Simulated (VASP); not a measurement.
# BePd (Pm-3m) in VASP: a series of runs

One crystal, BePd, is run at these levels: r2SCAN; tasks: single point, relaxation of cell and atoms.

Everything below comes from runs of VASP 6.6.1. Logs are shortened: lines on timing, memory, paths and dates and some standing lists are left out, and cuts for length are marked.

## 1. The structure

The structure is cubic, space group Pm-3m (No. 221). The conventional cell has a = 2.812 Å, b = 2.812 Å, c = 2.812 Å, α = 90.00°, β = 90.00°, γ = 90.00°. Be (site symmetry m-3m) is surrounded by 8 Pd at 2.44 Å. Around Pd (site symmetry m-3m) lie 8 Be at 2.44 Å.

## 2. Single point, r2SCAN

Contents of POSCAR:

```
BePd
1.0
    2.8120415717      0.0000000000      0.0000000000
    0.0000000000      2.8120415717      0.0000000000
    0.0000000000      0.0000000000      2.8120415717
Be Pd
1 1
Direct
    0.0000000000      0.0000000000      0.0000000000
    0.5000000000      0.5000000000      0.5000000000
```

Contents of INCAR.step1:

```
PREC = Accurate
ENCUT = 520
ISMEAR = 0
SIGMA = 0.1
LREAL = False
LASPH = True
NELM = 100
NBANDS = 13
GGA = PE
ALGO = Normal
EDIFF = 1E-4
LWAVE = True
LCHARG = False
```

Contents of INCAR.step2:

```
PREC = Accurate
ENCUT = 520
EDIFF = 1E-6
ISMEAR = 0
SIGMA = 0.1
LREAL = False
LASPH = True
NELM = 100
ALGO = Normal
ISIF = 2
LWAVE = False
LCHARG = True
METAGGA = R2SCAN
LMIXTAU = True
LELF = True
LVHAR = True
NBANDS = 13
ISTART = 1
```

Contents of KPOINTS:

```
Automatic mesh
0
Gamma
  14 14 14
```

Potentials or basis: VASP PAW PBE potentials, release 64 (Be, Pd).

The run is started by

```console
cat potpaw_PBE.64/Be/POTCAR potpaw_PBE.64/Pd/POTCAR > POTCAR
cp INCAR.step1 INCAR
mpirun -np 1 vasp_std > vasp.out
cp INCAR.step2 INCAR
mpirun -np 1 vasp_std > vasp.out
```

OUTCAR:

```text
PREC = Accurate
   ENCUT = 520
   EDIFF = 1E-6
   ISMEAR = 0
   LREAL = False
   LASPH = True
   NELM = 100
   ISIF = 2
   METAGGA = R2SCAN
   ISTART = 1

 ion  position               nearest neighbor table
   1  0.000  0.000  0.000-   2 2.44   2 2.44   2 2.44   2 2.44   2 2.44   2 2.44   2 2.44   2 2.44

   2  0.500  0.500  0.500-   1 2.44   1 2.44   1 2.44   1 2.44   1 2.44   1 2.44   1 2.44   1 2.44

  LATTYP: Found a simple cubic cell.
 ALAT       =     2.8120415717

  Lattice vectors:

 A1 = (   2.8120415717,   0.0000000000,   0.0000000000)
 A2 = (   0.0000000000,   2.8120415717,   0.0000000000)
 A3 = (   0.0000000000,   0.0000000000,   2.8120415717)

Analysis of symmetry for initial positions (statically):
=====================================================================
 Subroutine PRICEL returns:
 Original cell was already a primitive cell.

 Routine SETGRP: Setting up the symmetry group for a
 simple cubic supercell.

 Subroutine GETGRP returns: Found 48 space group operations
 (whereof 48 operations were pure point group operations)
 out of a pool of 48 trial point group operations.

The static configuration has the point symmetry O_h .

Analysis of symmetry for dynamics (positions and initial velocities):
=====================================================================
 Subroutine PRICEL returns:
 Original cell was already a primitive cell.

 Routine SETGRP: Setting up the symmetry group for a
 simple cubic supercell.

 Subroutine GETGRP returns: Found 48 space group operations
 (whereof 48 operations were pure point group operations)
 out of a pool of 48 trial point group operations.

The dynamic configuration has the point symmetry O_h .

 Subroutine INISYM returns: Found 48 space group operations
 (whereof 48 operations are pure point group operations),
 and found     1 'primitive' translations

----------------------------------------------------------------------------------------

                                     Primitive cell

  volume of cell :      22.2364

  direct lattice vectors                    reciprocal lattice vectors
     2.812041572  0.000000000  0.000000000     0.355613519  0.000000000  0.000000000
     0.000000000  2.812041572  0.000000000     0.000000000  0.355613519  0.000000000
     0.000000000  0.000000000  2.812041572     0.000000000  0.000000000  0.355613519

  length of vectors
     2.812041572  2.812041572  2.812041572     0.355613519  0.355613519  0.355613519

  position of ions in fractional coordinates (direct lattice)
     0.000000000  0.000000000  0.000000000
     0.500000000  0.500000000  0.500000000

  ion indices of the primitive-cell ions
   primitive index   ion index
                 1           1
                 2           2

----------------------------------------------------------------------------------------

 KPOINTS: Automatic mesh

Automatic generation of k-mesh.
 Grid dimensions read from file:
 generate k-points for:   14   14   14

 Generating k-lattice:

  Cartesian coordinates                     Fractional coordinates (reciprocal lattice)
     0.025400966  0.000000000  0.000000000     0.071428571  0.000000000  0.000000000
     0.000000000  0.025400966  0.000000000     0.000000000  0.071428571  0.000000000
     0.000000000  0.000000000  0.025400966     0.000000000  0.000000000  0.071428571

  Length of vectors
     0.025400966  0.025400966  0.025400966

  Shift w.r.t. Gamma in fractional coordinates (k-lattice)
     0.000000000  0.000000000  0.000000000

 Subroutine IBZKPT returns following result:
 ===========================================

 Found    120 irreducible k-points:

 Following reciprocal coordinates:
            Coordinates               Weight
  0.000000  0.000000  0.000000      1.000000
  0.071429  0.000000  0.000000      6.000000
  0.142857  0.000000  0.000000      6.000000
  0.214286  0.000000  0.000000      6.000000
  0.285714  0.000000  0.000000      6.000000
  0.357143  0.000000  0.000000      6.000000
[... 16 lines left out ...]
  0.285714  0.214286  0.000000     24.000000
  0.357143  0.214286  0.000000     24.000000
 [... further k-points ...]
   k-points           NKPTS =    120   k-points in BZ     NKDIM =    120   number of bands    NBANDS=     13
   number of dos      NEDOS =    301   number of ions     NIONS =      2
   total plane-waves  NPLWV =  13824
   dimension x,y,z NGX =    24 NGY =   24 NGZ =   24
   dimension x,y,z NGXF=    48 NGYF=   48 NGZF=   48
   ions per type =               1   1
   NGX,Y,Z   is equivalent  to a cutoff of  14.19, 14.19, 14.19 a.u.
   NGXF,Y,Z  is equivalent  to a cutoff of  28.38, 28.38, 28.38 a.u.
 SYSTEM =  unknown system
   PREC   = accura    normal or accurate (medium, high low for compatibility)
   ISTART =      1    job   : 0-new  1-cont  2-samecut
   ICHARG =      0    charge: 1-file 2-atom 10-const
   ISPIN  =      1    spin polarized calculation?
   LNONCOLLINEAR =      F non collinear calculations
   LSORBIT =      F    spin-orbit coupling
   LASPH  =      T    aspherical Exc in radial PAW
   ENCUT  =  520.0 eV  38.22 Ry    6.18 a.u.   5.23  5.23  5.23*2*pi/ulx,y,z
   NELM   =    100;   NELMIN=  2; NELMDL=  0     # of ELM steps
   EDIFF  = 0.1E-05   stopping-criterion for ELM
   LREAL  =      F    real-space projection
   EDIFFG = 0.1E-04   stopping-criterion for IOM
   NSW    =      0    number of steps for IOM
   IBRION =     -1    ionic relax: 0-MD 1-quasi-New 2-CG
   NFREE  =      0    steps in history (QN), initial steepest desc. (CG)
   ISIF   =      2    stress and relaxation
   ISYM   =      2    0-nonsym 1-usesym 2-fastsym
   POTIM  = 0.5000    time-step for ionic-motion
   TEBEG  =    0.0;   TEEND  =   0.0 temperature during run
   PSTRESS=    0.0 pullay stress
   NELECT =      12.0000    total number of electrons
   NUPDOWN=      -1.0000    fix difference up-down
   EMIN   =  10.00;   EMAX   =-10.00  energy-range for DOS
   EFERMI =   0.00;   METHOD = LEGACY
   ISMEAR =     0;   SIGMA  =   0.10  broadening in eV -4-tet -1-fermi 0-gaus
   EFERMI_NEDOS =   21; number of points for ismear=-14 and -15
   IALGO  =     38    algorithm
   IMIX   =      4    mixing-type and parameters
     AMIX     =   0.40;   BMIX     =  1.00
     AMIX_MAG =   1.60;   BMIX_MAG =  1.00
  volume/ion in A,a.u.               =      11.12        75.03
  Fermi-wavevector in a.u.,A,eV,Ry     =   1.332847  2.518715 24.170479  1.776480
  Thomas-Fermi vector in A             =   2.461750
   LORBIT       =      0    0 simple, 1 ext, 2 COOP (PROOUT), +10 PAW based schemes
   METAGGA = R2SCAN    functional components
   LHFCALC =     F    Hartree Fock is set to
   AEXX    =    0.0000 exact exchange contribution
   IVDW    =     0    specifies the selected vdW correction
   LEPSILON=     F    determine dielectric tensor
   LRPA    =     F    only Hartree local field effects (RPA)
 non-spin polarized calculation
 Gauss-broadening in eV      SIGMA  =   0.10
  energy-cutoff  :      520.00
  volume of cell :       22.24
 maximum number of plane-waves:       624
 NGX is ok and might be reduce to    24
   NGX = 11   NGY = 11   NGZ = 11

 number of electron      12.0000003 magnetization

 Free energy of the ion-electron system (eV)
  ---------------------------------------------------
  ext. energy  EPLUGINS =         0.00000000
  ---------------------------------------------------
  free energy    TOTEN  =       -28.46132763 eV

  energy without entropy =      -28.45682188  energy(sigma->0) =      -28.45907475

 E-fermi :   9.8477     XC(G=0): -13.4623

 val. band max:        9.8350239786   @ k =   0.5000   0.0000   0.0000
 cond. band min:       9.8584966747   @ k =   0.4286   0.3571   0.2857
 fundamental gap:      0.0234726961
 Fermi energy:         9.8476763000

 k-point     1 :       0.0000    0.0000    0.0000
  band No.  band energies     occupation
      1      -0.4147      2.00000
      2       4.0020      2.00000
      3       4.0020      2.00000
      4       7.3659      2.00000
      5       7.3659      2.00000
      6       7.3659      2.00000
      7      15.7327      0.00000
      8      15.7327      0.00000
      9      15.7327      0.00000
     10      24.6208      0.00000
     11      24.6208      0.00000
     12      27.8587      0.00000
     13      30.8073      0.00000

 k-point     2 :       0.0714    0.0000    0.0000
  band No.  band energies     occupation
      1      -0.3102      2.00000
      2       4.0264      2.00000
      3       4.0544      2.00000
      4       7.2651      2.00000
      5       7.2651      2.00000
      6       7.3732      2.00000
      7      15.2986      0.00000
      8      15.9296      0.00000
      9      15.9296      0.00000
     10      24.4559      0.00000
     11      25.0413      0.00000
     12      27.9378      0.00000
     13      30.8089      0.00000

 k-point     3 :       0.1429    0.0000    0.0000
  band No.  band energies     occupation
      1      -0.0059      2.00000
      2       4.0955      2.00000
      3       4.2019      2.00000
      4       6.9994      2.00000
      5       6.9994      2.00000
      6       7.3936      2.00000
      7      14.2489      0.00000
      8      16.4838      0.00000
      9      16.4838      0.00000
     10      24.0076      0.00000
     11      25.8416      0.00000
     12      28.3316      0.00000
     13      30.8183      0.00000
[... 305 lines left out ...]
 k-point    23 :       0.2857    0.2143    0.0000
  band No.  band energies     occupation
      1       1.8686      2.00000
      2       4.3800      2.00000
      3       5.0483      2.00000
      4       5.9193      2.00000
      5       6.4269      2.00000
      6       6.9152      2.00000
      7      12.1133      0.00000
      8      15.9139      0.00000
      9      19.0892      0.00000
     10      22.5748      0.00000
     11      26.2646      0.00000
     12      29.0802      0.00000
     13      29.4099      0.00000

 k-point    24 :       0.3571    0.2143    0.0000
  band No.  band energies     occupation
      1       2.4569      2.00000
      2       4.2214      2.00000
      3       5.1028      2.00000
      4       6.1875      2.00000
      5       6.2304      2.00000
      6       6.9574      2.00000
      7      11.0373      0.00000
      8      16.6433      0.00000
      9      19.7227      0.00000
     10      21.4963      0.00000
     11      25.6952      0.00000
     12      28.3867      0.00000
     13      28.7958      0.00000

 [... further k-points ...]
[... 5 lines left out ...]
  --------------------------------------------------------------------------------------
  -------------------------------------------------------------------------------------
  Total        0.0754735      0.0754735      0.0754735      0.0000000      0.0000000      0.0000000
  in kB        5.4380063      5.4380063      5.4380063      0.0000000      0.0000000      0.0000000
  external PRESSURE =       5.4380063 kB  Pullay stress =       0.0000000 kB

 VOLUME and BASIS-vectors are now :
 -----------------------------------------------------------------------------
  energy-cutoff  :      520.00
  volume of cell :       22.24
      direct lattice vectors                 reciprocal lattice vectors
     2.812041572  0.000000000  0.000000000     0.355613519  0.000000000  0.000000000
     0.000000000  2.812041572  0.000000000     0.000000000  0.355613519  0.000000000
     0.000000000  0.000000000  2.812041572     0.000000000  0.000000000  0.355613519

 POSITION                                       TOTAL-FORCE (eV/Angst)
 -----------------------------------------------------------------------------------
      0.00000      0.00000      0.00000         0.000000      0.000000      0.000000
      1.40602      1.40602      1.40602         0.000000      0.000000      0.000000
 -----------------------------------------------------------------------------------
    total drift:                                0.000000     -0.000000     -0.000000

  FREE ENERGIE OF THE ION-ELECTRON SYSTEM (eV)
  ---------------------------------------------------
  free  energy   TOTEN  =       -28.4613276326 eV

  energy  without entropy=      -28.4568218757  energy(sigma->0) =      -28.45907475
```

Wall time 72 s (1 thread of Intel Xeon Platinum 8259CL at 2.50GHz (Skylake/Cascade Lake), shared host); peak memory 0.17 GiB.

Results:

- Free energy: -28.4613 eV
- Pressure: 0.5 GPa
- Band gap on the k mesh: none (metal or under the smearing width)

Levels at points of the mesh, in eV from the Fermi level:
| k point | band 3 | band 4 | band 5 | band 6 | band 7 | band 8 | band 9 | band 10 |
| --- | --- | --- | --- | --- | --- | --- | --- | --- |
| (0.00, 0.00, 0.00) | -5.85 | -2.48 | -2.48 | -2.48 | 5.89 | 5.89 | 5.89 | 14.77 |
| (0.50, 0.00, 0.00) | -5.05 | -4.08 | -4.08 | -2.33 | -0.01 | 11.08 | 11.08 | 11.85 |
| (0.50, 0.50, 0.00) | -3.54 | -3.54 | -1.95 | -1.95 | -1.37 | 5.81 | 6.32 | 9.65 |
| (0.50, 0.50, 0.50) | -6.75 | -1.30 | -1.30 | 5.14 | 5.93 | 5.93 | 5.93 | 7.10 |

Caveat: the PAW data sets were made with another functional, which shifts forces and pressure a little.

## 3. Single point, r2SCAN

POSCAR is that of step 2.

Contents of INCAR.step1:

```
  ALGO = Normal
  EDIFF = 1E-4
  ENCUT = 520
  GGA = PE
  ISMEAR = 0
  LASPH = True
  LCHARG = False
  LREAL = False
  LWAVE = True
  NBANDS = 13
  NELM = 100
  PREC = Accurate
  SIGMA = 0.1
```

Contents of INCAR.step2:

```
  ALGO = Normal
  EDIFF = 1E-6
  ENCUT = 520
  ISIF = 2
  ISMEAR = 0
  ISTART = 1
  LASPH = True
  LCHARG = True
  LELF = True
  LMIXTAU = True
  LREAL = False
  LVHAR = True
  LWAVE = False
  METAGGA = R2SCAN
  NBANDS = 13
  NELM = 100
  PREC = Accurate
  SIGMA = 0.1
```

Contents of KPOINTS:

```
k-points
0
Gamma
  14 14 14
```

Potentials or basis: VASP PAW PBE potentials, release 64 (Be, Pd).

The run is started by

```console
cat potpaw_PBE.64/Be/POTCAR potpaw_PBE.64/Pd/POTCAR > POTCAR
cp INCAR.step1 INCAR
mpirun -np 1 vasp_std > vasp.out
cp INCAR.step2 INCAR
mpirun -np 1 vasp_std > vasp.out
```

Run time: 73 s. Hardware: 1 thread of Intel Xeon Platinum 8259CL at 2.50GHz (Skylake/Cascade Lake), shared host; peak memory 0.17 GiB.

The run converged. Its results:

```
Free energy            : -28.4613 eV
Pressure               : 0.5 GPa
Band gap on the k mesh : none (metal or under the smearing width)
```

Levels at points of the mesh, in eV from the Fermi level:
```tsv
k point	band 3	band 4	band 5	band 6	band 7	band 8	band 9	band 10
(0.00, 0.00, 0.00)	-5.85	-2.48	-2.48	-2.48	5.89	5.89	5.89	14.77
(0.50, 0.00, 0.00)	-5.05	-4.08	-4.08	-2.33	-0.01	11.08	11.08	11.85
(0.50, 0.50, 0.00)	-3.54	-3.54	-1.95	-1.95	-1.37	5.81	6.32	9.65
(0.50, 0.50, 0.50)	-6.75	-1.30	-1.30	5.14	5.93	5.93	5.93	7.10
```

Caveat: the PAW data sets were made with another functional, which shifts forces and pressure a little.

## 4. Relaxation of cell and atoms, r2SCAN

Contents of POSCAR:

```
BePd
1.0
    2.8130000000      0.0000000000      0.0000000000
    0.0000000000      2.8130000000      0.0000000000
    0.0000000000      0.0000000000      2.8130000000
Be Pd
1 1
Direct
    0.0000000000      0.0000000000      0.0000000000
    0.5000000000      0.5000000000      0.5000000000
```

Contents of INCAR.step1:

```
ALGO = Normal ; EDIFF = 1E-4
ENCUT = 600 ; GGA = PE
ISMEAR = 0 ; LASPH = True
LCHARG = False ; LREAL = False
LWAVE = True ; NELM = 100
PREC = Accurate ; SIGMA = 0.1
```

Contents of INCAR.step2:

```
ALGO = Normal ; EDIFF = 1E-7
EDIFFG = -0.005 ; ENCUT = 600
IBRION = 2 ; ISIF = 3
ISMEAR = 0 ; ISTART = 1
LASPH = True ; LCHARG = False
LMIXTAU = True ; LREAL = False
LWAVE = False ; METAGGA = R2SCAN
NELM = 100 ; NSW = 100
PREC = Accurate ; SIGMA = 0.1
```

KPOINTS is that of step 3.

The run is started by

```console
cat potpaw_PBE.64/Be/POTCAR potpaw_PBE.64/Pd/POTCAR > POTCAR
cp INCAR.step1 INCAR
mpirun -np 1 vasp_std > vasp.out
cp INCAR.step2 INCAR
mpirun -np 1 vasp_std > vasp.out
```

Run time: 2.4 min. Hardware: 1 thread of Intel Xeon Platinum 8259CL at 2.50GHz (Skylake/Cascade Lake), shared host; peak memory 0.18 GiB.

It converged, with:

```
Free energy                            : -28.4606 eV
Relaxed volume                         : 11.15 Å³/atom
Relaxed cell                           : a = 2.815 Å, b = 2.815 Å, c = 2.815 Å, α = 90.00°, β = 90.00°, γ = 90.00°
Space group after relaxing (to 0.05 Å) : Pm-3m (No. 221)
Energy gained by relaxing              : 0.0 meV/atom
Ionic steps                            : 3
Pressure after relaxing                : 0.0 GPa
Band gap on the k mesh                 : none (metal or under the smearing width)
```

Final structure:
```
CELL_PARAMETERS angstrom
2.81460 0.00000 0.00000
0.00000 2.81460 0.00000
0.00000 0.00000 2.81460
ATOMIC_POSITIONS crystal
Be 0.00000 0.00000 0.00000
Pd 0.50000 0.50000 0.50000
```

Levels at points of the mesh, in eV from the Fermi level:
```csv
k point,band 4,band 5,band 6,band 7,band 8,band 9
"(0.00, 0.00, 0.00)",-2.47,-2.47,-2.47,5.88,5.88,5.88
"(0.50, 0.00, 0.00)",-4.07,-4.07,-2.33,-0.01,11.06,11.06
"(0.50, 0.50, 0.00)",-3.53,-1.94,-1.94,-1.37,5.80,6.30
"(0.50, 0.50, 0.50)",-1.29,-1.29,5.13,5.92,5.92,5.92
```

Caveat: the PAW data sets were made with another functional, which shifts forces and pressure a little.
